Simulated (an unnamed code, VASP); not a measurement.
# NiSe (Sederholmite) in two plane-wave programs, part 2 of 2

One calculation is typed for both programs; each brings its own data sets and cutoff. How far apart do they land?  The cell comes out of the VASP series on this material, whose earlier steps may have relaxed, scaled or displaced it; both programs get it as it stands.

VASP 6.6.1 and the unnamed code.

So far: Starting point; the unnamed code: relaxation of cell and atoms, LDA.

## Step 3: VASP: relaxation of cell and atoms, LDA

Level of this step: LDA, spin-polarised from an antiferromagnetic start; plane waves and PAW (Se, Ni) (VASP).

The same cell, functional (in two slightly different forms), mesh and smearing now go to VASP, with its own data sets and cutoff.

Lines of VASP's logs that name or quote its potential files are left out.

Contents of INCAR:

```
SYSTEM = NiSe
PREC = Accurate
ENCUT = 450
EDIFF = 1E-06
NELM = 100
ISMEAR = 0
SIGMA = 0.05
LREAL = .FALSE.
ALGO = Normal
GGA = CA
NBANDS = 24
ISPIN = 2
MAGMOM = 0 0 1 -1
LASPH = .TRUE.
LMAXMIX = 4
LORBIT = 11
LWAVE = .FALSE.
LCHARG = .FALSE.
KPAR = 8
IBRION = 2
NSW = 50
ISIF = 3
EDIFFG = -0.006
```

Contents of POSCAR:

```
NiSe
1.0
    3.6212932797      0.0000000000      0.0000000000
   -1.8106466399      3.1361319748      0.0000000000
    0.0000000000      0.0000000000      5.0482239304
Se Ni
2 2
Direct
    0.6666666667      0.3333333333      0.7500000000
    0.3333333333      0.6666666667      0.2500000000
    0.0000000000      0.0000000000      0.5000000000
    0.0000000000      0.0000000000      0.0000000000
```

Contents of KPOINTS:

```
Automatic mesh
0
Gamma
12 12 6
0 0 0
```

Potentials, in the order of the species: Se and Ni (LDA family, release 64).

Command:

```console
mpirun -np 8 vasp_std
```

Numbers of over 12 decimals in the logs are rounded to 6 here.

The program printed:

```text
[banner, memory and clock lines left out]
running    8 mpi-ranks, on    1 nodes
 distrk:  each k-point on    1 cores,    8 groups
 distr:  one band on    1 cores,    1 groups

 POSCAR found type information on POSCAR SeNi
 POSCAR found :  2 types and       4 ions
|                                                                             |
|           W    W    AA    RRRRR   N    N  II  N    N   GGGG   !!!           |
|           W    W   A  A   R    R  NN   N  II  NN   N  G    G  !!!           |
|           W    W  A    A  R    R  N N  N  II  N N  N  G       !!!           |
|           W WW W  AAAAAA  RRRRR   N  N N  II  N  N N  G  GGG   !            |
|           WW  WW  A    A  R   R   N   NN  II  N   NN  G    G                |
|           W    W  A    A  R    R  N    N  II  N    N   GGGG   !!!           |
|                                                                             |
|     For optimal performance we recommend to set                             |
|       NCORE = 2 up to number-of-cores-per-socket                            |
|     NCORE specifies how many cores store one orbital (NPAR=cpu/NCORE).      |
|     This setting can greatly improve the performance of VASP for DFT.       |
|     The default, NCORE=1 might be grossly inefficient on modern             |
|     multi-core architectures or massively parallel machines. Do your        |
|     Unfortunately you need to use the default for GW and RPA                |
|     calculations (for HF NCORE is supported but not extensively tested      |
|     yet).                                                                   |
|                                                                             |

 LDA part: xc-table for (Slater(with rela. corr.)+CA(PZ))
 , standard interpolation
 POSCAR, INCAR and KPOINTS ok, starting setup
 FFT: planning ... GRIDC
 FFT: planning ... GRID_SOFT
 FFT: planning ... GRID
 WAVECAR not read
 entering main loop
       N       E                     dE             d eps       ncg     rms          rms(c)
DAV:   1     0.194134813780E+03    0.19413E+03   -0.12767E+04  7320   0.135E+03
DAV:   2    -0.900244031779E+01   -0.20314E+03   -0.19045E+03  7520   0.295E+02
DAV:   3    -0.237082401260E+02   -0.14706E+02   -0.14074E+02  9408   0.910E+01
DAV:   4    -0.240405278187E+02   -0.33229E+00   -0.33170E+00  7968   0.136E+01
DAV:   5    -0.240487157252E+02   -0.81879E-02   -0.81869E-02 10656   0.211E+00    0.160E+01
DAV:   6    -0.257224131829E+02   -0.16737E+01   -0.19126E+01  8128   0.830E+01    0.175E+01
DAV:   7    -0.227404019429E+02    0.29820E+01   -0.74299E+00  8520   0.636E+01    0.497E+00
DAV:   8    -0.227750741268E+02   -0.34672E-01   -0.67091E-01  9856   0.739E+00    0.212E+00
DAV:   9    -0.227509785558E+02    0.24096E-01   -0.50178E-02  9912   0.400E+00    0.543E-01
DAV:  10    -0.227498101966E+02    0.11684E-02   -0.57562E-03 10520   0.732E-01    0.269E-01
DAV:  11    -0.227495534837E+02    0.25671E-03   -0.11418E-03 11240   0.454E-01    0.126E-01
DAV:  12    -0.227495063493E+02    0.47134E-04   -0.24107E-04 11400   0.296E-01    0.389E-02
DAV:  13    -0.227495185917E+02   -0.12242E-04   -0.59239E-05 10576   0.831E-02    0.241E-02
DAV:  14    -0.227495158631E+02    0.27286E-05   -0.42751E-06  9072   0.468E-02    0.924E-03
DAV:  15    -0.227495153468E+02    0.51633E-06   -0.29203E-06  5920   0.226E-02
   1 F= -.22749515E+02 E0= -.22746873E+02  d E =-.227495E+02  mag=    -0.0000
 curvature:   0.00 expect dE= 0.000E+00 dE for cont linesearch  0.000E+00
 trial: gam= 0.00000 g(F)=  0.464E-48 g(S)=  0.364E-04 ort = 0.000E+00 (trialstep = 0.100E+01)
 search vector abs. value=  0.364E-04
 bond charge predicted
       N       E                     dE             d eps       ncg     rms          rms(c)
DAV:   1    -0.227500752879E+02   -0.55942E-03   -0.61035E-03  7872   0.114E+00    0.211E-01
DAV:   2    -0.227504857723E+02   -0.41048E-03   -0.59996E-03  8376   0.157E+00    0.240E-01
DAV:   3    -0.227495387140E+02    0.94706E-03   -0.22108E-03  8392   0.102E+00    0.431E-02
DAV:   4    -0.227495161891E+02    0.22525E-04   -0.13320E-04  7984   0.789E-02    0.158E-02
DAV:   5    -0.227495130086E+02    0.31805E-05   -0.54247E-06  9920   0.422E-02    0.532E-03
DAV:   6    -0.227495127592E+02    0.24936E-06   -0.18982E-06  5424   0.103E-02
   2 F= -.22749513E+02 E0= -.22746871E+02  d E =0.258756E-05  mag=     0.0000
 trial-energy change:    0.000003  1 .order   -0.000000   -0.000036    0.000036
 step:   0.5019(harm=  0.5019)  dis= 0.00000  next Energy=   -22.749524 (dE=-0.915E-05)
 bond charge predicted
       N       E                     dE             d eps       ncg     rms          rms(c)
DAV:   1    -0.227496634925E+02   -0.15048E-03   -0.15372E-03  7816   0.571E-01    0.105E-01
DAV:   2    -0.227497670204E+02   -0.10353E-03   -0.15048E-03  8352   0.789E-01    0.121E-01
DAV:   3    -0.227495293127E+02    0.23771E-03   -0.55518E-04  8376   0.508E-01    0.217E-02
DAV:   4    -0.227495236810E+02    0.56316E-05   -0.32321E-05  8072   0.410E-02    0.751E-03
DAV:   5    -0.227495229216E+02    0.75948E-06   -0.87363E-07  4520   0.192E-02
   3 F= -.22749523E+02 E0= -.22746881E+02  d E =-.757479E-05  mag=    -0.0000
 curvature:  -0.25 expect dE=-0.675E-06 dE for cont linesearch -0.638E-06
 trial: gam=-0.19035 g(F)=  0.772E-47 g(S)=  0.269E-05 ort = 0.963E-05 (trialstep = 0.900E+00)
 search vector abs. value=  0.346E-06
 reached required accuracy - stopping structural energy minimisation
```

OUTCAR, selected parts (step 3):

```text
ion  position               nearest neighbor table
   1  0.667  0.333  0.750-   3 2.44   4 2.44   3 2.44   4 2.44   3 2.44   4 2.44
   2  0.333  0.667  0.250-   3 2.44   4 2.44   3 2.44   4 2.44   3 2.44   4 2.44
   3  0.000  0.000  0.500-   1 2.44   2 2.44   1 2.44   2 2.44   1 2.44   2 2.44   4 2.52   4 2.52

  LATTYP: Found a hexagonal cell.
 ALAT       =     3.6212932797
 C/A-ratio  =     1.3940389636

 Subroutine GETGRP returns: Found 24 space group operations
 (whereof 12 operations were pure point group operations)

The static configuration has the point symmetry D_3d.
 The point group associated with its full space group is D_6h.

 Found     76 irreducible k-points:

   k-points           NKPTS =     76   k-points in BZ     NKDIM =     76   number of bands    NBANDS=     24

   dimension x,y,z NGX =    28 NGY =   28 NGZ =   36
   dimension x,y,z NGXF=    56 NGYF=   56 NGZF=   72

   ENCUT  =  450.0 eV  33.07 Ry    5.75 a.u.   6.26  6.26  8.73*2*pi/ulx,y,z

   NELECT =      32.0000    total number of electrons

 k-points in reciprocal lattice and weights: Automatic mesh
   0.00000000  0.00000000  0.00000000       0.001
   0.08333333  0.00000000  0.00000000       0.007
   0.16666667  0.00000000  0.00000000       0.007
   0.25000000  0.00000000  0.00000000       0.007
   0.33333333  0.00000000  0.00000000       0.007
   0.41666667  0.00000000  0.00000000       0.007
   0.50000000  0.00000000  0.00000000       0.003
   0.08333333  0.08333333  0.00000000       0.007
   0.16666667  0.08333333  0.00000000       0.014
[...]
0.33333333  0.25000000  0.50000000       0.014
   0.33333333  0.33333333  0.50000000       0.002

 average (electrostatic) potential at core
       1 -57.1550       2 -57.1550       3 -82.9782       4 -82.9782

 E-fermi :   8.3240

 spin component 1
 k-point     1 :       0.0000    0.0000    0.0000
  band No.  band energies     occupation
    ...
     11       6.8750      1.00000
     12       6.8750      1.00000
     13       6.9909      1.00000
     14       6.9909      1.00000
     15       8.2809      0.88853
     16       8.6754      0.00000
     17       9.9434      0.00000
     18       9.9434      0.00000
     19      10.9823      0.00000
     20      12.1796      0.00000
    ...

 k-point     2 :       0.0833    0.0000    0.0000
  band No.  band energies     occupation
    ...
     11       6.6542      1.00000
     12       6.9197      1.00000
     13       6.9738      1.00000
     14       6.9900      1.00000
     15       8.2527      0.97814
     16       8.8194      0.00000
     17       9.4415      0.00000
     18       9.9155      0.00000
     19      11.6755      0.00000
     20      12.7157      0.00000
    ...

 k-point     3 :       0.1667    0.0000    0.0000
  band No.  band energies     occupation
    ...
     11       6.4484      1.00000
     12       6.9205      1.00000
     13       6.9408      1.00000
     14       6.9883      1.00000
     15       8.1543      1.00000
     16       8.7529      0.00000
     17       9.0913      0.00000
     18       9.9162      0.00000
     19      12.4462      0.00000
     20      13.7309      0.00000
    ...

 k-point     4 :       0.2500    0.0000    0.0000
  band No.  band energies     occupation
    ...
     12       6.7837      1.00000
     13       6.9058      1.00000
     14       6.9878      1.00000
     15       7.9364      1.00000
     16       8.1243      1.00000
     17       9.2453      0.00000
     18      10.0215      0.00000
     19      12.5460      0.00000
     20      14.0830      0.00000
     21      14.4791      0.00000
    ...

 k-point     5 :       0.3333    0.0000    0.0000
  band No.  band energies     occupation
    ...
     12       6.5825      1.00000
     13       6.8717      1.00000
     14       6.9907      1.00000
     15       7.5505      1.00000
     16       7.6493      1.00000
     17       9.2186      0.00000
     18      10.1775      0.00000
     19      12.4358      0.00000
     20      13.6340      0.00000
     21      13.9846      0.00000
    ...

 k-point     6 :       0.4167    0.0000    0.0000
  band No.  band energies     occupation
    ...
     12       6.4404      1.00000
     13       6.8295      1.00000
     14       6.9964      1.00000
     15       7.1197      1.00000
     16       7.3993      1.00000
     17       9.1441      0.00000
     18      10.3023      0.00000
     19      12.4321      0.00000
     20      13.0871      0.00000
     21      13.8649      0.00000
    ...

  Total       -0.0060040     -0.0060040     -0.0122865      0.0000000     -0.0000000      0.0000000
  in kB       -0.1678829     -0.1678829     -0.3435505      0.0000000     -0.0000000      0.0000000
  external PRESSURE =      -0.2264388 kB  Pullay stress =       0.0000000 kB

  energy-cutoff  :      450.00
  volume of cell :       57.30
      direct lattice vectors                 reciprocal lattice vectors
     3.620658478  0.000000000  0.000000000     0.276192854  0.159460019  0.000000000
    -1.810329239  3.135582221 -0.000000000    -0.000000000  0.318920038 -0.000000000
    -0.000000000  0.000000000  5.047103392    -0.000000000  0.000000000  0.198133448

 POSITION                                       TOTAL-FORCE (eV/Angst)
 -----------------------------------------------------------------------------------
      1.81033      1.04519      3.78533         0.000000      0.000000      0.000000
     -0.00000      2.09039      1.26178        -0.000000     -0.000000      0.000000
     -0.00000      0.00000      2.52355         0.000000      0.000000      0.000000
      0.00000      0.00000      0.00000         0.000000      0.000000      0.000000
 -----------------------------------------------------------------------------------
    total drift:                               -0.000000      0.000000      0.000000

  FREE ENERGIE OF THE ION-ELECTRON SYSTEM (eV)
  ---------------------------------------------------
  free  energy   TOTEN  =       -22.7495229216 eV

  energy  without entropy=      -22.7442389401  energy(sigma->0) =      -22.74688093

 reached required accuracy - stopping structural energy minimisation

 total charge
# of ion       s       p       d       tot
------------------------------------------
    1        1.483   2.263   0.097   3.844
    2        1.483   2.263   0.097   3.844
    3        0.424   0.492   8.497   9.413
    4        0.424   0.492   8.497   9.413
--------------------------------------------------
tot          3.816   5.511  17.188  26.514

 magnetization (x)
# of ion       s       p       d       tot
------------------------------------------
    1        0.000   0.000   0.000   0.000
    2        0.000   0.000   0.000   0.000
    3       -0.000   0.000  -0.000  -0.000
    4        0.000  -0.000   0.000   0.000
--------------------------------------------------
tot          0.000   0.000   0.000   0.000

[... 1 further part left out ...]
```

## Step 4: Side by side

Known differences besides the PAW data sets themselves: the two LDA forms differ slightly; both relaxations stop at a tolerance, which leaves soft axes loose, and VASP keeps its plane-wave basis; the data sets hold 68 valence electrons in the unnamed code (default PAW (the set named soft_2) files) and 32 in VASP; the cutoff is 420 eV in the unnamed code and 450 eV in VASP; the unnamed code makes its cores anew for this functional, VASP keeps those of its LDA data sets; the unnamed code adds a Pulay correction to the stress that steers its cell, VASP none. Total energies have different zeros and are not compared.

Both answers:

```
                                         quantity  unnamed  VASP  difference
                                      volume (Å³)   57.19  57.30     -0.19 %
edge a after relaxation, in the typed setting (Å)   3.619  3.621     -0.04 %
edge c after relaxation, in the typed setting (Å)   5.042  5.047     -0.10 %
```

The walks stopped with 0.00 GPa left in the unnamed code and -0.02 GPa in VASP; each walk ends within a tolerance, so the volume difference is uncertain by about these residues over the bulk modulus, most in soft cells.

## Step 5: Results

```
difference in volume (relaxation of cell and atoms, LDA) : -0.19 %
```

The difference in volume is -0.19 % (relaxation of cell and atoms, LDA), within the 1.2 % picked in this series as the mark of a large difference, as far as the stopping tolerances let one tell. Differences of this kind measure data sets and numerical settings, not the functional's error against experiment.

[Lines on the potential files, build, host, timing and source positions are cut from VASP's logs without a mark.]

[Logs are printed without paths, hosts, clocks, repeated set-up lines and the standing remarks that a program may print on its own settings, such as how far it seeks lower states.]

[Hosts, paths, dates, database ids (printed as entryN), source tags and the programs' standing remarks are cut or masked in the printed files.]
